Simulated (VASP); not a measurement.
# Band gap of Y2Ti2S2O5 at several levels of theory

How does the band gap of Y2Ti2S2O5 depend on the functional? The starting structure is a computed structure from the Materials Project. The atoms were first relaxed with LDA in that cell, in a run that isn't shown, and the relaxed structure is the one below. Meshes and data sets differ where the inputs say so.

Main program and level: VASP 6.6.1; Kohn-Sham DFT with plane waves and PAW; 9 levels of theory, named at each step.

**1. The starting structure**

The structure is tetragonal, space group I4/mmm (No. 139). Conventional cell: a = 3.796 Å, b = 3.796 Å, c = 23.091 Å, α = 90.00°, β = 90.00°, γ = 90.00°. Y has 4 O at 2.43 Å and 5 S at 2.83 to 3.05 Å nearest. Nearest to Ti lie 5 O at 1.81 to 1.96 Å and 1 S at 2.89 Å. Nearest to S lie 5 Y at 2.83 to 3.05 Å and 1 Ti at 2.89 Å. O has 2 Ti at 1.96 Å and 2 Y at 2.43 Å nearest. O has 2 Ti at 1.81 Å nearest. Farther neighbours and most contacts between anions are not listed.

**2. Bands with LDA**

LDA, the lowest rung, knows the local density alone.

INCAR reads:

```
SYSTEM = Y2Ti2S2O5
PREC = Accurate
ENCUT = 460
EDIFF = 1E-06
NELM = 100
ISMEAR = 0
SIGMA = 0.03
LREAL = .FALSE.
ALGO = Normal
GGA = CA
NBANDS = 70
LASPH = .TRUE.
LORBIT = 11
LWAVE = .FALSE.
LCHARG = .FALSE.
KPAR = 8
```

POSCAR reads:

```
Y2Ti2S2O5
1.0
    0.0000000000     -3.7960040000      0.0000000000
   -3.7960040000      0.0000000000      0.0000000000
    1.8980020000     -1.8980020000    -11.5453300000
Y Ti S O
2 2 2 5
Direct
    0.3354689088      0.6645310912      0.3290621824
    0.6645310912      0.3354689088      0.6709378176
    0.0785579383      0.9214420617      0.8428841235
    0.9214420617      0.0785579383      0.1571158765
    0.2035877132      0.7964122868      0.5928245736
    0.7964122868      0.2035877132      0.4071754264
    0.0990768576      0.4009231424      0.8018462848
    0.4009231424      0.0990768576      0.1981537152
    0.5990768576      0.9009231424      0.8018462848
    0.9009231424      0.5990768576      0.1981537152
    0.0000000000      0.0000000000      0.0000000000
```

KPOINTS reads:

```
Automatic mesh
0
Gamma
6 6 6
0 0 0
```

KPOINTS_OPT reads:

```
Line mode
8
Line-mode
Reciprocal
  0.00000000   0.00000000   0.00000000 GAMMA
 -0.50000000  -0.50000000   0.00000000 X

 -0.50000000  -0.50000000   0.00000000 X
 -0.48648704  -0.51351296   0.01351296 Y

 -0.48648704  -0.51351296   0.01351296 Y
  0.00000000  -0.51351296   0.25675648 S

  0.00000000  -0.51351296   0.25675648 S
  0.00000000   0.00000000   0.00000000 GAMMA

  0.00000000   0.00000000   0.00000000 GAMMA
  0.00000000   0.00000000  -0.50000000 Z

  0.00000000   0.00000000  -0.50000000 Z
  0.00000000  -0.48648704  -0.25675648 S1

  0.00000000  -0.48648704  -0.25675648 S1
  0.00000000  -0.50000000   0.00000000 N

  0.00000000  -0.50000000   0.00000000 N
 -0.50000000  -0.50000000  -0.25000000 P

 -0.50000000  -0.50000000  -0.25000000 P
 -0.48648704  -0.48648704  -0.50000000 Y1

 -0.48648704  -0.48648704  -0.50000000 Y1
  0.00000000   0.00000000  -0.50000000 Z

 -0.50000000  -0.50000000   0.00000000 X
 -0.50000000  -0.50000000  -0.25000000 P
```

The projector-augmented-wave data sets are Y_sv, Ti_sv, S and O (LDA family, release 64).

Started as:

```bash
$ mpirun -np 8 vasp_std
```

The log of the run:

```text
[banner, memory and clock lines left out]
running    8 mpi-ranks, on    1 nodes
 distrk:  each k-point on    1 cores,    8 groups
 distr:  one band on    1 cores,    1 groups

 POSCAR found type information on POSCAR Y TiS O
 POSCAR found :  4 types and      11 ions
|                                                                             |
|           W    W    AA    RRRRR   N    N  II  N    N   GGGG   !!!           |
|           W    W   A  A   R    R  NN   N  II  NN   N  G    G  !!!           |
|           W    W  A    A  R    R  N N  N  II  N N  N  G       !!!           |
|           W WW W  AAAAAA  RRRRR   N  N N  II  N  N N  G  GGG   !            |
|           WW  WW  A    A  R   R   N   NN  II  N   NN  G    G                |
|           W    W  A    A  R    R  N    N  II  N    N   GGGG   !!!           |
|                                                                             |
|     For optimal performance we recommend to set                             |
|       NCORE = 2 up to number-of-cores-per-socket                            |
|     NCORE specifies how many cores store one orbital (NPAR=cpu/NCORE).      |
|     This setting can greatly improve the performance of VASP for DFT.       |
|     The default, NCORE=1 might be grossly inefficient on modern             |
|     multi-core architectures or massively parallel machines. Do your        |
|     Unfortunately you need to use the default for GW and RPA                |
|     calculations (for HF NCORE is supported but not extensively tested      |
|     yet).                                                                   |
|                                                                             |

 LDA part: xc-table for (Slater(with rela. corr.)+CA(PZ))
 , standard interpolation
 POSCAR, INCAR and KPOINTS ok, starting setup
 FFT: planning ... GRIDC
 FFT: planning ... GRID_SOFT
 FFT: planning ... GRID
 WAVECAR not read
 entering main loop
       N       E                     dE             d eps       ncg     rms          rms(c)
DAV:   1     0.841595085326E+03    0.84160E+03   -0.38833E+04  4200   0.121E+03
DAV:   2    -0.392572214620E+01   -0.84552E+03   -0.78301E+03  4458   0.366E+02
DAV:   3    -0.114006676163E+03   -0.11008E+03   -0.10776E+03  5270   0.130E+02
DAV:   4    -0.123209211182E+03   -0.92025E+01   -0.91505E+01  6704   0.322E+01
DAV:   5    -0.123585819758E+03   -0.37661E+00   -0.37623E+00  5616   0.562E+00    0.504E+01
DAV:   6    -0.103046983982E+03    0.20539E+02   -0.61375E+01  5632   0.534E+01    0.343E+01
DAV:   7    -0.102815917021E+03    0.23107E+00   -0.17645E+01  5296   0.251E+01    0.273E+01
DAV:   8    -0.102949195073E+03   -0.13328E+00   -0.60431E+00  5600   0.175E+01    0.958E+00
DAV:   9    -0.102052926079E+03    0.89627E+00   -0.37960E+00  5312   0.119E+01    0.187E+00
DAV:  10    -0.102016214312E+03    0.36712E-01   -0.22139E-01  5002   0.246E+00    0.109E+00
DAV:  11    -0.102013442815E+03    0.27715E-02   -0.34115E-02  5180   0.104E+00    0.438E-01
DAV:  12    -0.102012523017E+03    0.91980E-03   -0.68315E-03  5776   0.480E-01    0.261E-01
DAV:  13    -0.102012475627E+03    0.47389E-04   -0.12979E-03  5396   0.165E-01    0.133E-01
DAV:  14    -0.102012547816E+03   -0.72188E-04   -0.37514E-04  5040   0.826E-02    0.483E-02
DAV:  15    -0.102012532439E+03    0.15377E-04   -0.75267E-05  5952   0.486E-02    0.240E-02
DAV:  16    -0.102012535874E+03   -0.34346E-05   -0.19775E-05  4732   0.166E-02    0.115E-02
DAV:  17    -0.102012535891E+03   -0.17109E-07   -0.32421E-06  4378   0.865E-03
   1 F= -.10201254E+03 E0= -.10201254E+03  d E =-.101345E-13
 Start KPOINTS_OPT (optional k-point list driver)
k-point batch [1-30\88]
       N       E                     dE             ncg
DAV:   1    -0.513471072190E+04   -0.71444E+05     4216
DAV:   2    -0.290184602236E+05   -0.23884E+05     4448
DAV:   3    -0.321141374197E+05   -0.30957E+04     5376
DAV:   4    -0.324149271770E+05   -0.30079E+03     6152
DAV:   5    -0.324291140343E+05   -0.14187E+02     5734
DAV:   6    -0.324294116009E+05   -0.29757E+00     5880
DAV:   7    -0.324294192803E+05   -0.76794E-02     5762
DAV:   8    -0.324294193716E+05   -0.91229E-04     5744
DAV:   9    -0.324294193732E+05   -0.16063E-05     3938
DAV:  10    -0.324294193734E+05   -0.19081E-06     3112
[...]
k-point batch [61-88\88]
       N       E                     dE             ncg
DAV:   1     0.139476660487E+03   -0.78046E+05     3928
DAV:   2    -0.222491036670E+05   -0.22389E+05     4144
DAV:   3    -0.251634318442E+05   -0.29143E+04     5044
DAV:   4    -0.254359452901E+05   -0.27251E+03     5688
DAV:   5    -0.254488665263E+05   -0.12921E+02     5482
DAV:   6    -0.254491207993E+05   -0.25427E+00     5438
DAV:   7    -0.254491277826E+05   -0.69832E-02     5448
DAV:   8    -0.254491278642E+05   -0.81687E-04     5262
DAV:   9    -0.254491278656E+05   -0.13568E-05     3616
DAV:  10    -0.254491278658E+05   -0.20173E-06     2990
```

Elapsed: 2.8 min, on 8 MPI ranks of Intel Xeon Platinum 8259CL at 2.50GHz (Skylake/Cascade Lake), shared host; peak memory 4.4 GiB.

Lines that name or quote the potential files are left out of all logs, and their timing lines are given in words.

OUTCAR, selected parts (step 2):

```text
ion  position               nearest neighbor table
   1  0.335  0.665  0.329-  10 2.43   8 2.43  10 2.43   8 2.43   6 2.83   6 2.83   6 2.83   6 2.83
                             5 3.05   4 3.34   4 3.34   4 3.34   4 3.34
   2  0.665  0.335  0.671-   9 2.43   7 2.43   9 2.43   7 2.43   5 2.83   5 2.83   5 2.83   5 2.83
                             6 3.05   3 3.34   3 3.34   3 3.34   3 3.34
   3  0.079  0.921  0.843-  11 1.81   9 1.96   7 1.96   7 1.96   9 1.96   2 3.34   2 3.34   2 3.34
                             2 3.34
   4  0.921  0.079  0.157-  11 1.81  10 1.96   8 1.96   8 1.96  10 1.96   1 3.34   1 3.34   1 3.34
                             1 3.34
   5  0.204  0.796  0.593-   2 2.83   2 2.83   2 2.83   2 2.83   1 3.05
   6  0.796  0.204  0.407-   1 2.83   1 2.83   1 2.83   1 2.83   2 3.05
   7  0.099  0.401  0.802-   3 1.96   3 1.96   2 2.43   2 2.43
   8  0.401  0.099  0.198-   4 1.96   4 1.96   1 2.43   1 2.43
   9  0.599  0.901  0.802-   3 1.96   3 1.96   2 2.43   2 2.43
  10  0.901  0.599  0.198-   4 1.96   4 1.96   1 2.43   1 2.43
  11  0.000  0.000  0.000-   3 1.81   4 1.81

  LATTYP: Found a body centered tetragonal cell.
 ALAT       =     3.7960040000
 C/A-ratio  =     6.0828861087

 Subroutine GETGRP returns: Found 16 space group operations
 (whereof 16 operations were pure point group operations)

The static configuration has the point symmetry D_4h.

 Found     30 irreducible k-points:

   k-points           NKPTS =     30   k-points in BZ     NKDIM =     30   number of bands    NBANDS=     70

   dimension x,y,z NGX =    28 NGY =   28 NGZ =   84
   dimension x,y,z NGXF=    56 NGYF=   56 NGZF=  168

   ENCUT  =  460.0 eV  33.81 Ry    5.81 a.u.   6.64  6.64 20.73*2*pi/ulx,y,z

   NELECT =      88.0000    total number of electrons

 k-points in reciprocal lattice and weights: Automatic mesh
   0.00000000  0.00000000  0.00000000       0.005
   0.16666667  0.00000000  0.00000000       0.037
   0.33333333  0.00000000  0.00000000       0.037
   0.50000000  0.00000000  0.00000000       0.019
   0.16666667  0.16666667  0.00000000       0.019
   0.33333333  0.16666667  0.00000000       0.074
   0.50000000  0.16666667  0.00000000       0.074
  -0.33333333  0.16666667 -0.00000000       0.074
  -0.16666667  0.16666667 -0.00000000       0.037
[...]
-0.16666667  0.16666667  0.33333333       0.019
   0.00000000  0.00000000  0.50000000       0.005

 average (electrostatic) potential at core
       1 -35.5304       2 -35.5304       3 -78.0776       4 -78.0776       5 -86.3252
       6 -86.3252       7 -72.2105       8 -72.2105       9 -72.2105      10 -72.2105
      11 -72.5776

 E-fermi :   4.0763

 k-point     1 :       0.0000    0.0000    0.0000
  band No.  band energies     occupation
    ...
     40       2.7704      2.00000
     41       2.7704      2.00000
     42       3.6932      2.00000
     43       3.9255      2.00000
     44       3.9255      2.00000
     45       4.4960      0.00000
     46       4.5198      0.00000
     47       5.7763      0.00000
     48       5.7763      0.00000
     49       6.3826      0.00000
    ...

 k-point     2 :       0.1667    0.0000    0.0000
  band No.  band energies     occupation
    ...
     40       2.1502      2.00000
     41       2.6840      2.00000
     42       3.3351      2.00000
     43       3.5789      2.00000
     44       3.8017      2.00000
     45       4.9369      0.00000
     46       4.9535      0.00000
     47       5.3199      0.00000
     48       5.7898      0.00000
     49       6.3258      0.00000
    ...

 k-point     3 :       0.3333    0.0000    0.0000
  band No.  band energies     occupation
    ...
     40       1.8448      2.00000
     41       2.5734      2.00000
     42       3.0092      2.00000
     43       3.0785      2.00000
     44       3.4673      2.00000
     45       5.2438      0.00000
     46       5.6309      0.00000
     47       5.6533      0.00000
     48       5.8202      0.00000
     49       6.1790      0.00000
    ...

  Total       -9.2270501     -9.2270501     -8.6217484      0.0000000     -0.0000000      0.0000000
  in kB      -88.8615299    -88.8615299    -83.0321447      0.0000000     -0.0000000      0.0000000
  external PRESSURE =     -86.9184015 kB  Pullay stress =       0.0000000 kB

  energy-cutoff  :      460.00
  volume of cell :      166.36
      direct lattice vectors                 reciprocal lattice vectors
     0.000000000 -3.796004000  0.000000000     0.000000000 -0.263434917  0.043307554
    -3.796004000  0.000000000  0.000000000    -0.263434917  0.000000000 -0.043307554
     1.898002000 -1.898002000-11.545330000     0.000000000  0.000000000 -0.086615108

 POSITION                                       TOTAL-FORCE (eV/Angst)
 -----------------------------------------------------------------------------------
     -1.89800     -1.89800     -3.79913         0.000000     -0.000000     -0.004317
     -0.00000     -3.79600     -7.74620        -0.000000      0.000000      0.004317
     -1.89800     -1.89800     -9.73138        -0.000000      0.000000     -0.007313
     -0.00000     -3.79600     -1.81395         0.000000     -0.000000      0.007313
     -1.89800     -1.89800     -6.84436        -0.000000      0.000000     -0.007373
      0.00000     -3.79600     -4.70097         0.000000     -0.000000      0.007373
     -0.00000     -1.89800     -9.25758         0.000000     -0.000000     -0.002015
      0.00000     -1.89800     -2.28775        -0.000000      0.000000      0.002015
     -1.89800     -3.79600     -9.25758         0.000000     -0.000000     -0.002015
     -1.89800     -3.79600     -2.28775        -0.000000      0.000000      0.002015
      0.00000      0.00000      0.00000         0.000000      0.000000      0.000000
 -----------------------------------------------------------------------------------
    total drift:                                0.000000     -0.000000     -0.000000

  FREE ENERGIE OF THE ION-ELECTRON SYSTEM (eV)
  ---------------------------------------------------
  free  energy   TOTEN  =      -102.0125358906 eV

  energy  without entropy=     -102.0125358906  energy(sigma->0) =     -102.01253589

 total charge
# of ion       s       p       d       f       tot
--------------------------------------------------
    1        2.158   6.381   0.926   0.095   9.560
    2        2.158   6.381   0.926   0.095   9.560
    3        2.228   6.280   1.805   0.000  10.314
    4        2.228   6.280   1.805   0.000  10.314
    5        1.323   2.446   0.000   0.000   3.768
    6        1.323   2.446   0.000   0.000   3.768
    7        1.561   3.475   0.000   0.000   5.036
    8        1.561   3.475   0.000   0.000   5.036
    9        1.561   3.475   0.000   0.000   5.036
   10        1.561   3.475   0.000   0.000   5.036
   11        1.578   3.447   0.000   0.000   5.024
--------------------------------------------------
tot         19.239  47.560   5.461   0.190  72.451

[... 3 further parts left out ...]
```

At this level the cell is under a tension of 8.7 GPa, so at these settings it is away from equilibrium.

LDA gives a direct gap of 0.570 eV.

**3. Bands with PBE**

PBE, the usual starting point, adds the gradient of the density.

INCAR: that of step 2 with these lines changed.

```diff
@@ -9,3 +9,3 @@
 ALGO = Normal
-GGA = CA
+GGA = PE
 NBANDS = 70
```

POSCAR is that of step 2.

KPOINTS is that of step 2.

KPOINTS_OPT is that of step 2.

Potentials, in the order of the species: Y_sv, Ti_sv, S and O (PBE family, release 64).

Started as:

```bash
$ mpirun -np 8 vasp_std
```

The log of the run:

```text
[banner, memory and clock lines left out]
running    8 mpi-ranks, on    1 nodes
[...]
[... a notice as in an earlier step ...]

 LDA part: xc-table for (Slater+PW92), standard interpolation
 POSCAR, INCAR and KPOINTS ok, starting setup
[...]
entering main loop
       N       E                     dE             d eps       ncg     rms          rms(c)
DAV:   1     0.861102829476E+03    0.86110E+03   -0.38868E+04  4200   0.121E+03
DAV:   2     0.728072233125E+01   -0.85382E+03   -0.78877E+03  4474   0.368E+02
DAV:   3    -0.105852052015E+03   -0.11313E+03   -0.11070E+03  5230   0.133E+02
DAV:   4    -0.115398760098E+03   -0.95467E+01   -0.94933E+01  6776   0.330E+01
[...]
DAV:  16    -0.936956226114E+02   -0.55529E-05   -0.16673E-05  4594   0.152E-02    0.108E-02
DAV:  17    -0.936956242876E+02   -0.16762E-05   -0.28191E-06  4114   0.859E-03    0.264E-03
DAV:  18    -0.936956246068E+02   -0.31920E-06   -0.63777E-07  3152   0.324E-03
   1 F= -.93695625E+02 E0= -.93695625E+02  d E =-.108043E-12
 Start KPOINTS_OPT (optional k-point list driver)
k-point batch [1-30\88]
       N       E                     dE             ncg
DAV:   1    -0.458994960886E+04   -0.70899E+05     4208
DAV:   2    -0.286333955472E+05   -0.24043E+05     4448
DAV:   3    -0.318122009226E+05   -0.31788E+04     5368
DAV:   4    -0.321264003968E+05   -0.31420E+03     6168
[...]
DAV:   8    -0.321426697808E+05   -0.10522E-03     5704
DAV:   9    -0.321426697829E+05   -0.21050E-05     4106
DAV:  10    -0.321426697831E+05   -0.18374E-06     3112
[...]
k-point batch [61-88\88]
       N       E                     dE             ncg
DAV:   1     0.639196449056E+03   -0.77546E+05     3928
DAV:   2    -0.218908861841E+05   -0.22530E+05     4144
DAV:   3    -0.248834860649E+05   -0.29926E+04     5044
DAV:   4    -0.251674813291E+05   -0.28400E+03     5728
[...]
DAV:   8    -0.251816485362E+05   -0.95939E-04     5228
DAV:   9    -0.251816485379E+05   -0.17076E-05     3696
DAV:  10    -0.251816485381E+05   -0.19956E-06     2938
```

Run time: 3 min. Hardware: 8 MPI ranks; peak memory 4.4 GiB; 19 min of CPU time.

Parts of OUTCAR (step 3):

```text
  Total       -0.5340642     -0.5340642     -0.4168634      0.0000000     -0.0000000      0.0000000
  in kB       -5.1433298     -5.1433298     -4.0146221      0.0000000     -0.0000000      0.0000000
  external PRESSURE =      -4.7670939 kB  Pullay stress =       0.0000000 kB

 POSITION                                       TOTAL-FORCE (eV/Angst)
 -----------------------------------------------------------------------------------
     -1.89800     -1.89800     -3.79913        -0.000000      0.000000     -0.348802
     -0.00000     -3.79600     -7.74620         0.000000     -0.000000      0.348802
     -1.89800     -1.89800     -9.73138        -0.000000      0.000000     -0.032650
     -0.00000     -3.79600     -1.81395         0.000000     -0.000000      0.032650
     -1.89800     -1.89800     -6.84436        -0.000000      0.000000      0.128067
      0.00000     -3.79600     -4.70097         0.000000     -0.000000     -0.128067
     -0.00000     -1.89800     -9.25758         0.000000     -0.000000     -0.103341
      0.00000     -1.89800     -2.28775        -0.000000      0.000000      0.103341
     -1.89800     -3.79600     -9.25758         0.000000      0.000000     -0.103341
     -1.89800     -3.79600     -2.28775         0.000000      0.000000      0.103341
      0.00000      0.00000      0.00000         0.000000      0.000000      0.000000
 -----------------------------------------------------------------------------------
    total drift:                                0.000000     -0.000000     -0.000000

  FREE ENERGIE OF THE ION-ELECTRON SYSTEM (eV)
  ---------------------------------------------------
  free  energy   TOTEN  =       -93.6956246068 eV

  energy  without entropy=      -93.6956246068  energy(sigma->0) =      -93.69562461

[... 2 parts as in an earlier step ...]

[... 1 further part left out ...]
[key lines of the parts left out:]
E-fermi :   4.2689
```

PBE gives a direct gap of 0.730 eV. The least gap is +0.160 eV from that of LDA.

(Part 1 of 3 ends here.)

[Lines on the potential files, build, host, timing and source positions are cut from VASP's logs without a mark.]

[Logs are printed without paths, hosts, clocks, repeated set-up lines and the standing remarks that a program may print on its own settings, such as how far it seeks lower states.]

[Hosts, paths, dates, database ids (printed as entryN), source tags and the programs' standing remarks are cut or masked in the printed files.]
